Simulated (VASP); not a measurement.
# A slab model of a single sheet of CdI2, part 2 of 3

Wanted: how a single sheet of CdI2 relaxes, and what it costs to take an electron out.

VASP 6.6.1; PBEsol; plane waves and PAW (I, Cd).

So far. Step 2 (Relaxing the slab): The run ended after 5 ionic steps, 0.023 eV below its first step, once the forces on the free atoms met EDIFFG = -0.03.

**3. Potential and states of the slab**

A static run writes the electrostatic potential without exchange and correlation (LVHAR), which is flat in the vacuum and gives the level to count from. The dipole correction cancels the field that unlike faces would set up across the vacuum.

INCAR

```
SYSTEM = CdI2
PREC = Normal
ENCUT = 300
EDIFF = 1E-06
NELM = 120
ISMEAR = 0
SIGMA = 0.05
LREAL = .FALSE.
ALGO = Fast
GGA = PS
NBANDS = 26
LORBIT = 11
LWAVE = .TRUE.
LCHARG = .TRUE.
IDIPOL = 3
LDIPOL = .TRUE.
DIPOL = 0.5 0.5 0.5
LVHAR = .TRUE.
LVACPOTAV = .TRUE.
LELF = .TRUE.
NEDOS = 1500
```

POSCAR

```
CdI2
1.0
    4.3463284610      0.0000000000      0.0000000000
   -2.1731642310      3.7640308610      0.0000000000
    0.0000000000      0.0000000000     18.4438929012
I Cd
2 1
Direct
    0.3333333330      0.6666666670      0.5895768949
    0.6666666670      0.3333333330      0.4104000062
    0.0000000000      0.0000000000      0.5000037559
```

KPOINTS

```
Automatic mesh
0
Gamma
6 6 1
0 0 0
```

KPOINTS_OPT

```
Line mode
14
Line-mode
Reciprocal
  0.00000000   0.00000000   0.00000000 GAMMA
  0.50000000   0.00000000   0.00000000 M

  0.50000000   0.00000000   0.00000000 M
  0.33333333   0.33333333   0.00000000 K

  0.33333333   0.33333333   0.00000000 K
  0.00000000   0.00000000   0.00000000 GAMMA
```

Potentials, in the order of the species: I and Cd (PBE family, release 64).

Command:

```bash
mpirun -np 2 vasp_std
```

The log of the run:

```text
[banner, memory and clock lines left out]
running    2 mpi-ranks, on    1 nodes
 distrk:  each k-point on    2 cores,    1 groups
 distr:  one band on    1 cores,    2 groups

 POSCAR found type information on POSCAR I Cd
 POSCAR found :  2 types and       3 ions
 [... a notice as in an earlier step ...]

 LDA part: xc-table for (Slater+PW92), standard interpolation
 POSCAR, INCAR and KPOINTS ok, starting setup
 FFT: planning ... GRIDC
 FFT: planning ... GRID_SOFT
 FFT: planning ... GRID
 WAVECAR not read
 entering main loop
       N       E                     dE             d eps       ncg     rms          rms(c)
DAV:   1     0.146692311251E+03    0.14669E+03   -0.66741E+03   364   0.480E+02
DAV:   2     0.609849192503E+01   -0.14059E+03   -0.13522E+03   474   0.141E+02
DAV:   3    -0.633259691613E+01   -0.12431E+02   -0.12366E+02   454   0.448E+01
DAV:   4    -0.667389438700E+01   -0.34130E+00   -0.34123E+00   472   0.737E+00
DAV:   5    -0.667763558360E+01   -0.37412E-02   -0.37411E-02   430   0.869E-01    0.602E+00
RMM:   6    -0.635745603481E+01    0.32018E+00   -0.46302E-01   379   0.301E+00    0.503E+00
RMM:   7    -0.632307754868E+01    0.34378E-01   -0.13366E-01   430   0.127E+00    0.160E+00
RMM:   8    -0.631963037923E+01    0.34472E-02   -0.11006E-02   429   0.644E-01    0.255E-01
RMM:   9    -0.631950004258E+01    0.13034E-03   -0.17438E-03   442   0.191E-01    0.601E-02
RMM:  10    -0.631962376546E+01   -0.12372E-03   -0.24636E-04   476   0.778E-02    0.244E-02
RMM:  11    -0.631968957986E+01   -0.65814E-04   -0.39288E-05   486   0.326E-02    0.162E-02
RMM:  12    -0.631977881243E+01   -0.89233E-04   -0.99287E-06   444   0.144E-02    0.616E-03
RMM:  13    -0.631982102346E+01   -0.42211E-04   -0.46971E-06   432   0.803E-03    0.361E-03
RMM:  14    -0.631987125128E+01   -0.50228E-04   -0.51552E-06   454   0.643E-03    0.494E-03
RMM:  15    -0.631988574380E+01   -0.14493E-04   -0.19222E-06   434   0.387E-03    0.284E-03
RMM:  16    -0.631988664187E+01   -0.89807E-06   -0.21173E-07   368   0.168E-03
|                                                                             |
|           W    W    AA    RRRRR   N    N  II  N    N   GGGG   !!!           |
|           W    W   A  A   R    R  NN   N  II  NN   N  G    G  !!!           |
|           W    W  A    A  R    R  N N  N  II  N N  N  G       !!!           |
|           W WW W  AAAAAA  RRRRR   N  N N  II  N  N N  G  GGG   !            |
|           WW  WW  A    A  R   R   N   NN  II  N   NN  G    G                |
|           W    W  A    A  R    R  N    N  II  N    N   GGGG   !!!           |
|                                                                             |
|     Did not find any points to average over, which means that no vacuum     |
|     field-free region was found. Please increase the size of  your cell     |
|     in the dimension of the dipole correction to obtain accurate            |
|     workfunction values.                                                    |
|                                                                             |

   1 F= -.63198866E+01 E0= -.63198866E+01  d E =-.325029E-11
 Start KPOINTS_OPT (optional k-point list driver)
k-point batch [1-7\42]
       N       E                     dE             ncg
DAV:   1    -0.479967431836E+03   -0.10175E+04      364
DAV:   2    -0.146614588533E+04   -0.98618E+03      494
DAV:   3    -0.155152560724E+04   -0.85380E+02      466
DAV:   4    -0.155385708925E+04   -0.23315E+01      488
DAV:   5    -0.155388293965E+04   -0.25850E-01      462
DAV:   6    -0.155388373907E+04   -0.79942E-03      518
DAV:   7    -0.155388375364E+04   -0.14572E-04      446
DAV:   8    -0.155388375425E+04   -0.60632E-06      392
[...]
k-point batch [36-42\42]
       N       E                     dE             ncg
DAV:   1    -0.590440362723E+03   -0.12571E+04      404
DAV:   2    -0.148270769228E+04   -0.89227E+03      494
DAV:   3    -0.155546179625E+04   -0.72754E+02      450
DAV:   4    -0.155735779503E+04   -0.18960E+01      476
DAV:   5    -0.155737852392E+04   -0.20729E-01      462
DAV:   6    -0.155737913463E+04   -0.61071E-03      510
DAV:   7    -0.155737914531E+04   -0.10683E-04      462
DAV:   8    -0.155737914575E+04   -0.44201E-06      350
 writing wavefunctions
```

It took 26 s on 2 MPI ranks of AMD EPYC 7R43, shared host; peak memory 0.26 GiB; 50 s of CPU time.

OUTCAR, selected parts (step 3):

```text
The static configuration has the point symmetry C_3v.

 Found      7 irreducible k-points:

   k-points           NKPTS =      7   k-points in BZ     NKDIM =      7   number of bands    NBANDS=     26

   NELECT =      26.0000    total number of electrons

 dipolmoment           0.000000      0.000000     -0.000104 electrons x Angstroem

 E-fermi :  -3.3386

 k-point     1 :       0.0000    0.0000    0.0000
  band No.  band energies     occupation
    ...
      9      -4.1272      2.00000
     10      -3.8729      2.00000
     11      -3.8729      2.00000
     12      -3.6035      2.00000
     13      -3.6035      2.00000
     14      -0.7915      0.00000
     15       0.7892      0.00000
     16       2.5383      0.00000
     17       2.5383      0.00000
     18       2.5550      0.00000
    ...

 k-point     2 :       0.1667   -0.0000    0.0000
  band No.  band energies     occupation
    ...
      9      -4.7881      2.00000
     10      -4.2271      2.00000
     11      -4.1789      2.00000
     12      -4.0278      2.00000
     13      -3.5682      2.00000
     14      -0.2977      0.00000
     15       1.4474      0.00000
     16       2.2012      0.00000
     17       2.7808      0.00000
     18       2.9579      0.00000
    ...

  Total       -0.9463732     -0.9463732     -0.0011609      0.0000000      0.0000000     -0.0000000
  in kB       -5.0251001     -5.0251001     -0.0061640      0.0000000      0.0000000     -0.0000000
  external PRESSURE =      -3.3521214 kB  Pullay stress =       0.0000000 kB

 POSITION                                       TOTAL-FORCE (eV/Angst)
 -----------------------------------------------------------------------------------
     -0.00000      2.50935     10.87409        -0.000000     -0.000000     -0.001916
      2.17316      1.25468      7.56937         0.000000      0.000000      0.003462
      0.00000      0.00000      9.22202         0.000000     -0.000000     -0.001546
 -----------------------------------------------------------------------------------
    total drift:                               -0.000000      0.000000     -0.000009

  FREE ENERGIE OF THE ION-ELECTRON SYSTEM (eV)
  ---------------------------------------------------
  free  energy   TOTEN  =        -6.3198866419 eV

  energy  without entropy=       -6.3198866419  energy(sigma->0) =       -6.31988664

 vacuum level on the upper side and lower side of the slab         2.914         2.915

 total charge
# of ion       s       p       d       tot
------------------------------------------
    1        1.512   2.758   0.013   4.282
    2        1.512   2.757   0.013   4.282
    3        0.385   0.238   9.543  10.167
--------------------------------------------------
tot          3.409   5.753   9.569  18.730

[... 6 parts as in an earlier step ...]

[... 6 further parts left out ...]
```

Numbers from this step:

* electronic cycles: 16
* Fermi energy: -3.339 eV
* least gap on mesh and path: 2.541 eV
* least direct gap on mesh and path: 2.669 eV
* dipole moment: 0, 0, -1.04e-4 e·Å
* vacuum levels: 2.914, 2.915 eV
* ionisation potentials of the upper and lower face: 6.481, 6.482 eV
* electron affinities of the upper and lower face: 3.940, 3.941 eV

The electronic bands at the labelled points (eV, zero at the valence-band top; v1 is the highest filled band, c1 the lowest empty one):

```tsv
point	v4	v3	v2	v1	c1	c2	c3	c4
Γ	-0.31	-0.31	-0.04	-0.04	2.77	4.36	6.10	6.10
0.46 of the way	-0.94	-0.86	-0.40	-0.02	3.25	5.11	6.19	6.48
M	-1.36	-1.29	-0.29	-0.13	2.54	5.15	6.46	6.62
0.46 of the way	-1.78	-1.38	-0.40	-0.26	2.95	5.85	6.53	6.81
K	-2.22	-1.82	-0.40	-0.40	3.26	6.40	6.40	7.61
0.46 of the way	-1.66	-0.82	-0.51	-0.19	3.32	5.85	6.04	6.55
Γ	-0.31	-0.31	-0.04	-0.04	2.77	4.36	6.10	6.10
```

Of the projections kept (I, Cd), the largest for each band there; the rest of the weight can lie on other orbitals:

```tsv
point	v4	v3	v2	v1	c1	c2	c3	c4
Γ	I 0.96	I 0.96	I 0.92	I 0.92	I 0.51	Cd 0.51	Cd 0.63	Cd 0.63
M	I 0.91	I 0.94	I 0.93	I 0.92	Cd 0.58	I 0.61	I 0.74	I 0.55
K	I 0.87	I 0.90	I 0.93	I 0.93	I 0.50	I 0.62	I 0.62	I 0.55
Γ	I 0.96	I 0.96	I 0.92	I 0.92	I 0.51	Cd 0.51	Cd 0.63	Cd 0.63
```

The density of states has structure finer than the step of the table below, so its rows give means over 1 eV, whole bins alone (the curve runs from -12.0 to 10.5 eV). Peaks (eV: height): total -11.2: 23.7, -7.1: 46.8, -0.5: 13.7, 6.4: 13.8; I s -11.7: 2.44, -11.2: 17.2; I p -1.8: 4.84, -1.3: 4.75, -0.5: 7.22, -0.2: 5.91; Cd s -3.6: 1.34, 2.9: 0.981, 3.1: 2.14, 3.3: 1.56; Cd p 5.8: 0.764, 5.9: 1.04, 6.4: 1.43, 7.0: 1.21.

The density of states by energy, zero at the valence-band top; means over each step; values in states/eV/cell:

```tsv
energy (eV)	total	I s	I p	Cd s	Cd p	Cd d
-11	3.47	2.51	0.00379	0.00803	0.0123	0.0687
-10	0	0	0	0	0	0
-9	0	0	0	0	0	0
-8	0	0	0	0	0	0
-7	10.1	0.0707	0.0658	0.00147	0.00109	9.28
-6	0	0	0	0	0	0
-5	0	0	0	0	0	0
-4	0.927	0.0109	0.246	0.174	7.6e-5	0.0128
-3	1.33	0.0527	0.394	0.179	0.0122	0.0139
-2	2.59	0.0117	1.07	0.00515	0.106	0.0349
-1	3.36	0.0103	1.65	0.00397	0.0960	0.0463
0	3.83	0.00126	2.10	0.00147	0.0105	0.133
1	0	0	0	0	0	0
2	0.0217	2.4e-4	0.00368	0.00620	0	2.0e-4
3	1.98	0.0400	0.468	0.565	0.00722	0.00911
4	0.0572	0.00495	8.0e-5	3.3e-5	0.00768	0
5	0.831	0.0556	0.0295	0.00203	0.0980	7.0e-4
6	3.93	0.105	0.239	0.00650	0.385	0.0197
7	4.16	0.0178	0.236	0.00589	0.383	0.0479
8	4.54	0.0138	0.245	0.00907	0.0978	0.0468
9	4.95	0.0181	0.324	0.0243	0.0715	0.0706
10	4.73	0.0155	0.137	0.0153	0.0896	0.0439
```

Zero at the Fermi level. The planar average of the electrostatic potential by height:

```tsv
height (Å)	planar average of the electrostatic potential (eV)
0.0	6.26
0.5	6.26
1.0	6.26
1.5	6.26
2.0	6.26
2.5	6.26
3.0	6.26
3.5	6.26
4.0	6.26
4.5	6.25
5.0	6.24
5.5	6.15
6.0	5.78
6.5	4.21
7.0	-3.15
7.5	-9.55
8.0	-6.79
8.5	-0.669
9.0	-0.0750
9.5	-0.0634
10.0	-1.11
10.5	-7.52
11.0	-9.21
11.5	-2.06
12.0	4.54
12.5	5.85
13.0	6.17
13.5	6.24
14.0	6.25
14.5	6.26
15.0	6.26
15.5	6.26
16.0	6.26
16.5	6.26
17.0	6.26
17.5	6.26
18.0	6.26
```

Density of states in the PAW spheres, an atom over height of the layer and energy from the Fermi level.

Values in states/eV, 22 rows by 3 columns, each cell a mean:
```
0.00 0.00 0.00
0.00 0.00 0.00
0.12 0.02 0.12
1.36 0.20 1.35
2.03 0.27 2.03
1.64 0.25 1.64
0.36 0.06 0.36
0.60 0.12 0.60
1.29 0.24 1.29
0.39 0.10 0.39
0.84 0.22 0.84
0.15 0.04 0.15
0.59 0.16 0.59
0.34 0.09 0.34
0.05 0.03 0.05
0.33 0.34 0.33
0.34 0.43 0.35
0.46 0.65 0.46
0.04 0.05 0.04
0.00 0.00 0.00
0.00 0.00 0.00
0.00 0.00 0.00
```
Columns: height of the layer (Å) from 7.6 to 10.9; rows upwards: energy from the Fermi level (eV) from -4.9 to 0.5.

ELF in the ca plane at fractional y = 0.000, with atoms of Cd within 0.2 Å of it. It is the smooth field of the valence electrons, not physical close to the nuclei.

Values, 6 rows by 16 columns, each cell a mean:
```
0.00 0.00 0.00 0.00 0.01 0.05 0.10 0.17 0.16 0.12 0.03 0.00 0.00 0.00 0.00 0.00
0.00 0.00 0.00 0.00 0.12 0.25 0.50 0.25 0.22 0.49 0.37 0.15 0.00 0.00 0.00 0.00
0.00 0.00 0.00 0.00 0.13 0.53 0.78 0.44 0.34 0.77 0.61 0.16 0.00 0.00 0.00 0.00
0.00 0.00 0.00 0.00 0.12 0.55 0.75 0.42 0.35 0.73 0.58 0.21 0.00 0.00 0.00 0.00
0.00 0.00 0.00 0.00 0.01 0.19 0.31 0.20 0.19 0.31 0.19 0.12 0.00 0.00 0.00 0.00
0.00 0.00 0.00 0.00 0.00 0.05 0.08 0.15 0.12 0.10 0.04 0.01 0.00 0.00 0.00 0.00
```
Columns run along c (18.4 Å), rows up along a (4.3 Å). Atoms in or near the plane, at fractional coordinates: Cd at (0.50, 0.00).

Electrostatic potential energy in the ca plane at fractional y = 0.000, with atoms of Cd within 0.2 Å of it. With pseudopotentials it is smooth inside the atoms' cores, unlike the true potential.

Values in eV, 6 rows by 16 columns, each cell a mean:
```
  3   3   3   3   3   3   1 -10 -12   0   3   3   3   3   3   3
  3   3   3   3   3   2   0  -3  -4   0   2   3   3   3   3   3
  3   3   3   3   3   2  -3   0   0  -3   1   3   3   3   3   3
  3   3   3   3   3   2  -2   0   0  -2   1   3   3   3   3   3
  3   3   3   3   3   2   1  -5  -7   0   2   3   3   3   3   3
  3   3   3   3   3   3   1 -11 -12  -1   3   3   3   3   3   3
```
Columns run along c (18.4 Å; values clipped at the 3rd and 97th percentile), rows up along a (4.3 Å). Atoms in or near the plane, at fractional coordinates: Cd at (0.50, 0.00).

Valence density in the ca plane at fractional y = 0.000, with atoms of Cd within 0.2 Å of it. It is the smooth field of the valence electrons, not physical close to the nuclei.

Ten steps, logarithmic in the rise over the least value, from '0' (0.0 e/Å³) to '9' (8.1 e/Å³), each cell a mean:
```
00000000000000000013689741000000000000000000
00000000000000000112466531100000000000000000
00000000000000001122223222110000000000000000
00000000000000011222211122221000000000000000
00000000000000012332211123321000000000000000
00000000000000012232211123321000000000000000
00000000000000001222222222211000000000000000
00000000000000000112344321110000000000000000
00000000000000000012578631100000000000000000
00000000000000000013699841000000000000000000
```
Columns run along c (18.4 Å), rows up along a (4.3 Å). Atoms in or near the plane, at fractional coordinates: Cd at (0.50, 0.00).

The map of layer states is cut here 0.5 eV above the Fermi level, so it leaves out the states above that, and it starts at -5 eV, leaving out a taller peak below that would set the scale.

The vacuum level lies 6.48 eV above the highest filled level at the upper face; both faces agree, as the slab has next to no dipole.

The program found no field-free point at its default tolerance, but its printed level agrees with the flat part of the planar average.

**4. Tunnelling image, filled states within 1 eV**

A partial density over this window, at constant height above the top atom, is the Tersoff-Hamann picture of a tunnelling image.

INCAR

```
SYSTEM = CdI2
PREC = Normal
ENCUT = 300
EDIFF = 1E-05
NELM = 120
ISMEAR = 0
SIGMA = 0.05
LREAL = .FALSE.
ALGO = Fast
GGA = PS
NBANDS = 26
LWAVE = .FALSE.
LCHARG = .FALSE.
ISTART = 1
LPARD = .TRUE.
NBMOD = -2
EINT = -4.567 -3.547
LSEPB = .FALSE.
LSEPK = .FALSE.
```

POSCAR is that of step 3.

KPOINTS is that of step 3.

The run starts from files that an earlier step left in the folder.

Command:

```bash
mpirun -np 2 vasp_std
```

The log of the run:

```text
[banner, memory and clock lines left out]
running    2 mpi-ranks, on    1 nodes
 distrk:  each k-point on    2 cores,    1 groups
 distr:  one band on    1 cores,    2 groups

 POSCAR found type information on POSCAR I Cd
 POSCAR found :  2 types and       3 ions
|                                                                             |
|               ----> ADVICE to this user running VASP <----                  |
|                                                                             |
|     You enforced a specific xc type in the INCAR file but a different       |
|     [... a line on the potential file left out ...]
|     I HOPE YOU KNOW WHAT YOU ARE DOING!                                     |
|                                                                             |

 LDA part: xc-table for (Slater+PW92), standard interpolation
 found WAVECAR, reading the header
 POSCAR, INCAR and KPOINTS ok, starting setup
 FFT: planning ... GRIDC
 FFT: planning ... GRID_SOFT
 FFT: planning ... GRID
 reading WAVECAR
 the WAVECAR file was read successfully
Calculating partial charge density.
NDMOD =  -2
Energy range energy from INCAR:   -4.567  -3.547
No KPOINTS given: use all of them.

*****************************************************
* Parameters from pardens
*****************************************************

NBMOD is set to  -2
Selected energy range (EINT)   -4.5670  -3.5470
Selected all k-points to calculate charge density.
k-point no.    1; bands inside the range    5
   9  10  11  12  13
k-point no.    2; bands inside the range    4
  10  11  12  13
k-point no.    3; bands inside the range    2
  12  13
k-point no.    4; bands inside the range    2
  12  13
k-point no.    5; bands inside the range    3
  11  12  13
k-point no.    6; bands inside the range    2
  12  13
k-point no.    7; bands inside the range    2
  12  13
Finished calculating partial charge density.
VASP will stop now.
```

Wall time 1.6 s (2 MPI ranks).

From OUTCAR (step 4):

```text
The static configuration has the point symmetry C_3v.

 Found      7 irreducible k-points:

   NELECT =      26.0000    total number of electrons

[... 8 parts as in an earlier step ...]
```

Local density of states in the window along a and b. Constant height, 2.5 Å above the top atom.

Values in units of 1e-3 e/Å³, 12 rows by 16 columns, each cell a mean:
```
0.3 0.3 0.5 0.7 0.9 1.1 1.3 1.4 1.4 1.2 1.0 0.8 0.6 0.4 0.3 0.2
0.4 0.5 0.8 1.1 1.5 1.8 2.0 2.0 1.8 1.5 1.2 0.8 0.6 0.4 0.3 0.3
0.6 0.8 1.2 1.7 2.1 2.4 2.5 2.4 2.1 1.6 1.2 0.8 0.5 0.4 0.3 0.4
0.8 1.2 1.7 2.2 2.6 2.8 2.8 2.5 2.0 1.5 1.0 0.7 0.4 0.4 0.4 0.5
1.0 1.5 2.0 2.4 2.7 2.8 2.5 2.1 1.6 1.1 0.8 0.5 0.4 0.4 0.5 0.7
1.2 1.6 2.0 2.3 2.4 2.3 1.9 1.5 1.1 0.8 0.5 0.4 0.3 0.4 0.5 0.8
1.1 1.4 1.7 1.8 1.8 1.6 1.3 1.0 0.7 0.5 0.3 0.3 0.3 0.4 0.6 0.8
0.9 1.1 1.2 1.2 1.1 1.0 0.8 0.6 0.4 0.3 0.2 0.2 0.3 0.4 0.5 0.7
0.7 0.7 0.8 0.7 0.7 0.6 0.4 0.4 0.3 0.3 0.2 0.3 0.3 0.4 0.4 0.6
0.4 0.5 0.5 0.4 0.4 0.4 0.3 0.3 0.3 0.3 0.3 0.3 0.3 0.3 0.4 0.4
0.3 0.3 0.3 0.3 0.3 0.4 0.5 0.5 0.5 0.5 0.5 0.5 0.4 0.4 0.3 0.3
0.2 0.3 0.3 0.4 0.5 0.7 0.8 0.9 0.9 0.9 0.8 0.6 0.5 0.4 0.3 0.2
```
Columns: along a (fractional) from 0 to 0.972; rows upwards: along b (fractional) from 0 to 0.972.

(Part 2 of 3 ends here.)

[Lines on the potential files, build, host, timing and source positions are cut from VASP's logs without a mark.]

[Logs are printed without paths, hosts, clocks, repeated set-up lines and the standing remarks that a program may print on its own settings, such as how far it seeks lower states.]

[Hosts, paths, dates, database ids (printed as entryN), source tags and the programs' standing remarks are cut or masked in the printed files.]

[Runs that stopped without an error message from VASP are left out.]

[In band tables of VASP the shares of atoms and orbitals are scaled to a sum of 1 inside the atoms' spheres.]
